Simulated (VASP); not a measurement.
## Band gap of Bi2S2O: cutoff, mesh and cell

How far does the LDA gap of Bi2S2O depend on cutoff, mesh and cell? The starting structure is a cell with measured lattice constants from the literature and the atomic positions of a computed structure of the Materials Project. The atoms were first relaxed with LDA in that cell, in a run that isn't shown, and the relaxed structure is the one below.

Main program and level: VASP 6.6.1; Kohn-Sham DFT with plane waves and PAW; LDA.

### 1. Set-up

Symmetry: P4/nmm, No. 129, tetragonal system. The conventional cell has a = 3.961 Å, b = 3.961 Å, c = 13.802 Å, α = 90.00°, β = 90.00°, γ = 90.00°. Nearest to Bi lie 4 O at 2.34 Å and 4 S at 3.10 Å. Nearest to Bi lie 5 S at 2.51 to 2.82 Å. Nearest to S lie 5 Bi at 2.51 to 3.10 Å. Nearest to S lie 4 Bi at 2.82 Å. O has 4 Bi at 2.34 Å nearest. Farther neighbours and most contacts between anions are not listed.

As a file:

```
Bi S O
1.0
     3.96090    0.00000    0.00000
     0.00000    3.96090    0.00000
     0.00000    0.00000   13.80240
Bi S O
4 4 2
Direct
  0.00000 0.50000 0.41010
  0.50000 0.00000 0.58990
  0.50000 0.00000 0.13220
  0.00000 0.50000 0.86780
  0.50000 0.00000 0.31413
  0.00000 0.50000 0.68587
  0.00000 0.50000 0.10583
  0.50000 0.00000 0.89417
  0.50000 0.50000 0.50000
  0.00000 0.00000 0.50000
```

### 2. Reference bands

File INCAR:

```
SYSTEM = Bi2S2O
PREC = Accurate
ENCUT = 460
EDIFF = 1E-06
NELM = 100
ISMEAR = 0
SIGMA = 0.03
LREAL = .FALSE.
ALGO = Normal
GGA = CA
NBANDS = 73
LORBIT = 11
LWAVE = .FALSE.
LCHARG = .FALSE.
KPAR = 8
NCORE = 2
LASPH = .TRUE.
```

File POSCAR:

```
Bi2S2O
1.0
    3.9609000000      0.0000000000      0.0000000000
    0.0000000000      3.9609000000      0.0000000000
    0.0000000000      0.0000000000     13.8024000000
Bi S O
4 4 2
Direct
    0.0000000000      0.5000000000      0.4101039799
    0.5000000000      0.0000000000      0.5898960201
    0.5000000000      0.0000000000      0.1322011462
    0.0000000000      0.5000000000      0.8677988538
    0.5000000000      0.0000000000      0.3141311140
    0.0000000000      0.5000000000      0.6858688860
    0.0000000000      0.5000000000      0.1058288057
    0.5000000000      0.0000000000      0.8941711943
    0.5000000000      0.5000000000      0.5000000000
    0.0000000000      0.0000000000      0.5000000000
```

File KPOINTS:

```
Automatic mesh
0
Gamma
6 6 2
0 0 0
```

File KPOINTS_OPT:

```
Line mode
8
Line-mode
Reciprocal
  0.00000000   0.00000000   0.00000000 GAMMA
  0.00000000   0.50000000   0.00000000 X

  0.00000000   0.50000000   0.00000000 X
  0.50000000   0.50000000   0.00000000 M

  0.50000000   0.50000000   0.00000000 M
  0.00000000   0.00000000   0.00000000 GAMMA

  0.00000000   0.00000000   0.00000000 GAMMA
  0.00000000   0.00000000   0.50000000 Z

  0.00000000   0.00000000   0.50000000 Z
  0.00000000   0.50000000   0.50000000 R

  0.00000000   0.50000000   0.50000000 R
  0.50000000   0.50000000   0.50000000 A

  0.50000000   0.50000000   0.50000000 A
  0.00000000   0.00000000   0.50000000 Z

  0.00000000   0.50000000   0.00000000 X
  0.00000000   0.50000000   0.50000000 R

  0.50000000   0.50000000   0.00000000 M
  0.50000000   0.50000000   0.50000000 A
```

Potentials, in the order of the species: Bi_d, S and O (LDA family, release 64).

The run is started by

```
> mpirun -np 16 vasp_std
```

The program printed:

```text
[banner, memory and clock lines left out]
running   16 mpi-ranks, on    1 nodes
 distrk:  each k-point on    2 cores,    8 groups
 distr:  one band on    2 cores,    1 groups

 POSCAR found type information on POSCAR BiS O
 POSCAR found :  3 types and      10 ions
 LDA part: xc-table for (Slater(with rela. corr.)+CA(PZ))
 , standard interpolation
 POSCAR, INCAR and KPOINTS ok, starting setup
 FFT: planning ... GRIDC
 FFT: planning ... GRID_SOFT
 FFT: planning ... GRID
 WAVECAR not read
 entering main loop
       N       E                     dE             d eps       ncg     rms          rms(c)
DAV:   1     0.108898732645E+04    0.10890E+04   -0.41267E+04  2928   0.137E+03
DAV:   2     0.120525512093E+03   -0.96846E+03   -0.90660E+03  2960   0.399E+02
DAV:   3    -0.495930904937E+02   -0.17012E+03   -0.16049E+03  3402   0.176E+02
DAV:   4    -0.608102531611E+02   -0.11217E+02   -0.11026E+02  3488   0.457E+01
DAV:   5    -0.612557005738E+02   -0.44545E+00   -0.44500E+00  3687   0.930E+00    0.149E+01
DAV:   6    -0.556743144169E+02    0.55814E+01   -0.13170E+01  4159   0.256E+01    0.821E+00
DAV:   7    -0.554801171288E+02    0.19420E+00   -0.32323E+00  3408   0.692E+00    0.540E+00
DAV:   8    -0.554395407100E+02    0.40576E-01   -0.82602E-01  3502   0.292E+00    0.153E+00
DAV:   9    -0.554315368974E+02    0.80038E-02   -0.47530E-02  4088   0.107E+00    0.299E-01
DAV:  10    -0.554310943763E+02    0.44252E-03   -0.11086E-02  3599   0.497E-01    0.140E-01
DAV:  11    -0.554310417058E+02    0.52671E-04   -0.99619E-04  3904   0.123E-01    0.620E-02
DAV:  12    -0.554310506505E+02   -0.89447E-05   -0.20611E-04  3671   0.498E-02    0.238E-02
DAV:  13    -0.554310478692E+02    0.27813E-05   -0.20908E-05  3040   0.168E-02    0.108E-02
DAV:  14    -0.554310477751E+02    0.94042E-07   -0.40813E-06  3015   0.789E-03
   1 F= -.55431048E+02 E0= -.55431048E+02  d E =-.166241E-24
 Start KPOINTS_OPT (optional k-point list driver)
k-point batch [1-20\72]
       N       E                     dE             ncg
DAV:   1     0.863011600544E+04   -0.33187E+05     2928
DAV:   2    -0.104284149759E+05   -0.19059E+05     2944
DAV:   3    -0.137135973693E+05   -0.32852E+04     3413
DAV:   4    -0.139226909040E+05   -0.20909E+03     3472
DAV:   5    -0.139308692835E+05   -0.81784E+01     3832
DAV:   6    -0.139311539885E+05   -0.28471E+00     4256
DAV:   7    -0.139311593605E+05   -0.53720E-02     4096
DAV:   8    -0.139311594826E+05   -0.12217E-03     4264
DAV:   9    -0.139311594846E+05   -0.19320E-05     2512
DAV:  10    -0.139311594849E+05   -0.33698E-06     2040
[...]
k-point batch [61-72\72]
       N       E                     dE             ncg
DAV:   1     0.169863886007E+05   -0.29832E+05     1776
DAV:   2     0.559460139267E+04   -0.11392E+05     1776
DAV:   3     0.367303231499E+04   -0.19216E+04     2078
DAV:   4     0.355420553903E+04   -0.11883E+03     2088
DAV:   5     0.354944295191E+04   -0.47626E+01     2400
DAV:   6     0.354931198361E+04   -0.13097E+00     2520
DAV:   7     0.354930935371E+04   -0.26299E-02     2576
DAV:   8     0.354930929558E+04   -0.58134E-04     2503
DAV:   9     0.354930929443E+04   -0.11502E-05     1568
DAV:  10     0.354930929424E+04   -0.18727E-06     1278
```

It took 90 s on 16 MPI ranks of AMD EPYC 7R43, shared host; peak memory 4.8 GiB; 24 min of CPU time.

Lines that name or quote the potential files are left out of all logs, and their timing lines are given in words.

Parts of OUTCAR (step 2):

```text
ion  position               nearest neighbor table
   1  0.000  0.500  0.410-   9 2.34  10 2.34  10 2.34   9 2.34   5 3.10   5 3.10   5 3.10   5 3.10
                             2 3.74   2 3.74   2 3.74   2 3.74
   2  0.500  0.000  0.590-   9 2.34  10 2.34   9 2.34  10 2.34   6 3.10   6 3.10   6 3.10   6 3.10
                             1 3.74   1 3.74   1 3.74   1 3.74
   3  0.500  0.000  0.132-   5 2.51   7 2.82   7 2.82   7 2.82   7 2.82   8 3.29
   4  0.000  0.500  0.868-   6 2.51   8 2.82   8 2.82   8 2.82   8 2.82   7 3.29
   5  0.500  0.000  0.314-   3 2.51   1 3.10   1 3.10   1 3.10   1 3.10
   6  0.000  0.500  0.686-   4 2.51   2 3.10   2 3.10   2 3.10   2 3.10
   7  0.000  0.500  0.106-   3 2.82   3 2.82   3 2.82   3 2.82   4 3.29
   8  0.500  0.000  0.894-   4 2.82   4 2.82   4 2.82   4 2.82   3 3.29
   9  0.500  0.500  0.500-   1 2.34   2 2.34   2 2.34   1 2.34
  10  0.000  0.000  0.500-   1 2.34   2 2.34   1 2.34   2 2.34

  LATTYP: Found a simple tetragonal cell.
 ALAT       =     3.9609000000
 C/A-ratio  =     3.4846625767

 Subroutine GETGRP returns: Found 16 space group operations
 (whereof  8 operations were pure point group operations)

The static configuration has the point symmetry D_2d.
 The point group associated with its full space group is D_4h.

 Found     20 irreducible k-points:

   k-points           NKPTS =     20   k-points in BZ     NKDIM =     20   number of bands    NBANDS=     73

   dimension x,y,z NGX =    28 NGY =   28 NGZ =   98
   dimension x,y,z NGXF=    56 NGYF=   56 NGZF=  196

   ENCUT  =  460.0 eV  33.81 Ry    5.81 a.u.   6.93  6.93 24.14*2*pi/ulx,y,z

   NELECT =      96.0000    total number of electrons

 k-points in reciprocal lattice and weights: Automatic mesh
   0.00000000  0.00000000  0.00000000       0.014
   0.16666667  0.00000000  0.00000000       0.056
   0.33333333  0.00000000  0.00000000       0.056
   0.50000000  0.00000000  0.00000000       0.028
   0.16666667  0.16666667  0.00000000       0.056
   0.33333333  0.16666667  0.00000000       0.111
   0.50000000  0.16666667  0.00000000       0.056
   0.33333333  0.33333333  0.00000000       0.056
   0.50000000  0.33333333  0.00000000       0.056
[...]
0.50000000  0.33333333  0.50000000       0.056
   0.50000000  0.50000000  0.50000000       0.014

 average (electrostatic) potential at core
       1-104.9037       2-104.9037       3-105.2330       4-105.2330       5 -85.1306
       6 -85.1306       7 -85.7214       8 -85.7214       9 -70.0119      10 -70.0119

 E-fermi :   5.8483

 k-point     1 :       0.0000    0.0000    0.0000
  band No.  band energies     occupation
    ...
     44       4.4649      2.00000
     45       4.6388      2.00000
     46       4.8032      2.00000
     47       4.8741      2.00000
     48       4.8741      2.00000
     49       6.9586      0.00000
     50       7.7251      0.00000
     51       9.5190      0.00000
     52       9.6603      0.00000
     53       9.6603      0.00000
    ...

 k-point     2 :       0.1667    0.0000    0.0000
  band No.  band energies     occupation
    ...
     44       4.5736      2.00000
     45       4.6193      2.00000
     46       4.7916      2.00000
     47       4.9268      2.00000
     48       4.9284      2.00000
     49       7.8448      0.00000
     50       8.2110      0.00000
     51       8.8757      0.00000
     52       9.0662      0.00000
     53       9.2784      0.00000
    ...

 k-point     3 :       0.3333    0.0000    0.0000
  band No.  band energies     occupation
    ...
     44       4.7902      2.00000
     45       4.8753      2.00000
     46       4.9984      2.00000
     47       5.1494      2.00000
     48       5.2409      2.00000
     49       7.3464      0.00000
     50       7.6518      0.00000
     51       7.7402      0.00000
     52       8.0622      0.00000
     53       8.5085      0.00000
    ...

  Total       -4.5323567     -4.5323567     -2.4675402      0.0000000      0.0000000      0.0000000
  in kB      -33.5345360    -33.5345360    -18.2571274      0.0000000      0.0000000      0.0000000
  external PRESSURE =     -28.4420664 kB  Pullay stress =       0.0000000 kB

  energy-cutoff  :      460.00
  volume of cell :      216.54
      direct lattice vectors                 reciprocal lattice vectors
     3.960900000  0.000000000  0.000000000     0.252467873  0.000000000  0.000000000
     0.000000000  3.960900000  0.000000000     0.000000000  0.252467873  0.000000000
     0.000000000  0.000000000 13.802400000     0.000000000  0.000000000  0.072451168

 POSITION                                       TOTAL-FORCE (eV/Angst)
 -----------------------------------------------------------------------------------
      0.00000      1.98045      5.66042        -0.000000      0.000000     -0.005613
      1.98045      0.00000      8.14198        -0.000000      0.000000      0.005613
      1.98045      0.00000      1.82469        -0.000000      0.000000      0.012838
      0.00000      1.98045     11.97771        -0.000000      0.000000     -0.012838
      1.98045      0.00000      4.33576        -0.000000     -0.000000      0.008611
      0.00000      1.98045      9.46664        -0.000000      0.000000     -0.008611
      0.00000      1.98045      1.46069        -0.000000      0.000000      0.005961
      1.98045      0.00000     12.34171         0.000000     -0.000000     -0.005961
      1.98045      1.98045      6.90120         0.000000     -0.000000      0.000000
      0.00000      0.00000      6.90120        -0.000000      0.000000      0.000000
 -----------------------------------------------------------------------------------
    total drift:                                0.000000      0.000000     -0.000000

  FREE ENERGIE OF THE ION-ELECTRON SYSTEM (eV)
  ---------------------------------------------------
  free  energy   TOTEN  =       -55.4310477751 eV

  energy  without entropy=      -55.4310477751  energy(sigma->0) =      -55.43104778

 total charge
# of ion       s       p       d       tot
------------------------------------------
    1        1.637   0.877  10.010  12.524
    2        1.637   0.877  10.010  12.524
    3        1.612   1.078   9.977  12.667
    4        1.612   1.078   9.977  12.667
    5        1.351   2.339   0.000   3.690
    6        1.351   2.339   0.000   3.690
    7        1.358   2.315   0.000   3.673
    8        1.358   2.315   0.000   3.673
    9        1.575   3.380   0.000   4.955
   10        1.575   3.380   0.000   4.955
--------------------------------------------------
tot         15.066  19.979  39.973  75.018

[... 3 further parts left out ...]
```

Spin-orbit coupling is off here; with elements this heavy it can split and shift levels by tenths of an eV, and by up to about 1 eV where a band edge is a 6p state. At this level the cell is under a tension of 2.8 GPa, so at these settings it is away from equilibrium.

The reference gap is 0.911 eV.

### 3. Bands with cell and atoms relaxed by LDA

Against step 2 the input has another starting structure. The cell comes from a relaxation at this level, not shown (208.97 Å³).

INCAR is that of step 2.

File POSCAR:

```
Bi2S2O
1.0
    3.9085239212      0.0000000000      0.0000000000
    0.0000000000      3.9085239212      0.0000000000
    0.0000000000      0.0000000000     13.6792709196
Bi S O
4 4 2
Direct
    0.0000000000      0.5000000000      0.4083340090
    0.5000000000      0.0000000000      0.5916659910
    0.5000000000      0.0000000000      0.1310220151
    0.0000000000      0.5000000000      0.8689779849
    0.5000000000      0.0000000000      0.3138113441
    0.0000000000      0.5000000000      0.6861886559
    0.0000000000      0.5000000000      0.1052004472
    0.5000000000      0.0000000000      0.8947995528
    0.5000000000      0.5000000000      0.5000000000
    0.0000000000      0.0000000000      0.5000000000
```

KPOINTS is that of step 2.

KPOINTS_OPT is that of step 2.

The run is started by

```
> mpirun -np 16 vasp_std
```

The program printed:

```text
[... set-up lines as in an earlier step ...]
 entering main loop
       N       E                     dE             d eps       ncg     rms          rms(c)
DAV:   1     0.109160014874E+04    0.10916E+04   -0.41296E+04  2936   0.138E+03
DAV:   2     0.121306584371E+03   -0.97029E+03   -0.90857E+03  2944   0.405E+02
DAV:   3    -0.495994139064E+02   -0.17091E+03   -0.16125E+03  3406   0.176E+02
DAV:   4    -0.608040290198E+02   -0.11205E+02   -0.11014E+02  3504   0.458E+01
[...]
DAV:  12    -0.554956715998E+02   -0.27127E-05   -0.16691E-04  3622   0.459E-02    0.299E-02
DAV:  13    -0.554956733046E+02   -0.17048E-05   -0.18320E-05  3232   0.154E-02    0.898E-03
DAV:  14    -0.554956735359E+02   -0.23132E-06   -0.22836E-06  2854   0.784E-03
   1 F= -.55495674E+02 E0= -.55495674E+02  d E =-.973313E-19
 Start KPOINTS_OPT (optional k-point list driver)
k-point batch [1-20\72]
       N       E                     dE             ncg
DAV:   1     0.967982533907E+04   -0.32648E+05     2936
DAV:   2    -0.957481486957E+04   -0.19255E+05     2952
DAV:   3    -0.129407961634E+05   -0.33660E+04     3441
DAV:   4    -0.131599526691E+05   -0.21916E+03     3496
[...]
DAV:   8    -0.131687630451E+05   -0.13625E-03     4264
DAV:   9    -0.131687630471E+05   -0.20006E-05     2528
DAV:  10    -0.131687630475E+05   -0.34432E-06     2064
[...]
k-point batch [61-72\72]
       N       E                     dE             ncg
DAV:   1     0.171543190584E+05   -0.29532E+05     1792
DAV:   2     0.558418673252E+04   -0.11570E+05     1792
DAV:   3     0.366101264166E+04   -0.19232E+04     2057
DAV:   4     0.354338531078E+04   -0.11763E+03     2120
[...]
DAV:   8     0.353855145254E+04   -0.75315E-04     2568
DAV:   9     0.353855145121E+04   -0.13321E-05     1584
DAV:  10     0.353855145103E+04   -0.17422E-06     1328
```

The job ended after 73 s (16 MPI ranks; peak memory 4.6 GiB).

From OUTCAR (step 3):

```text
  Total       -0.1304582     -0.1304582     -0.1321552      0.0000000     -0.0000000      0.0000000
  in kB       -1.0002149     -1.0002149     -1.0132263      0.0000000     -0.0000000      0.0000000
  external PRESSURE =      -1.0045520 kB  Pullay stress =       0.0000000 kB

 POSITION                                       TOTAL-FORCE (eV/Angst)
 -----------------------------------------------------------------------------------
      0.00000      1.95426      5.58571        -0.000000     -0.000000      0.005377
      1.95426      0.00000      8.09356         0.000000     -0.000000     -0.005377
      1.95426      0.00000      1.79229         0.000000     -0.000000      0.001744
      0.00000      1.95426     11.88699        -0.000000     -0.000000     -0.001744
      1.95426      0.00000      4.29271        -0.000000     -0.000000     -0.002245
      0.00000      1.95426      9.38656        -0.000000     -0.000000      0.002245
      0.00000      1.95426      1.43907         0.000000      0.000000     -0.003498
      1.95426      0.00000     12.24021        -0.000000     -0.000000      0.003498
      1.95426      1.95426      6.83964        -0.000000      0.000000      0.000000
      0.00000      0.00000      6.83964        -0.000000     -0.000000      0.000000
 -----------------------------------------------------------------------------------
    total drift:                                0.000000     -0.000000      0.000000

  FREE ENERGIE OF THE ION-ELECTRON SYSTEM (eV)
  ---------------------------------------------------
  free  energy   TOTEN  =       -55.4956735359 eV

  energy  without entropy=      -55.4956735359  energy(sigma->0) =      -55.49567354

[... 1 part as in an earlier step ...]

[... 2 further parts left out ...]
[key lines of the parts left out:]
E-fermi :   6.3005
```

With cell and atoms relaxed by LDA the gap is 0.892 eV, -0.019 eV from the reference.

(Continued in part 2 of 2.)

[Lines on the potential files, build, host, timing and source positions are cut from VASP's logs without a mark.]

[Logs are printed without paths, hosts, clocks, repeated set-up lines and the standing remarks that a program may print on its own settings, such as how far it seeks lower states.]

[Hosts, paths, dates, database ids (printed as entryN), source tags and the programs' standing remarks are cut or masked in the printed files.]
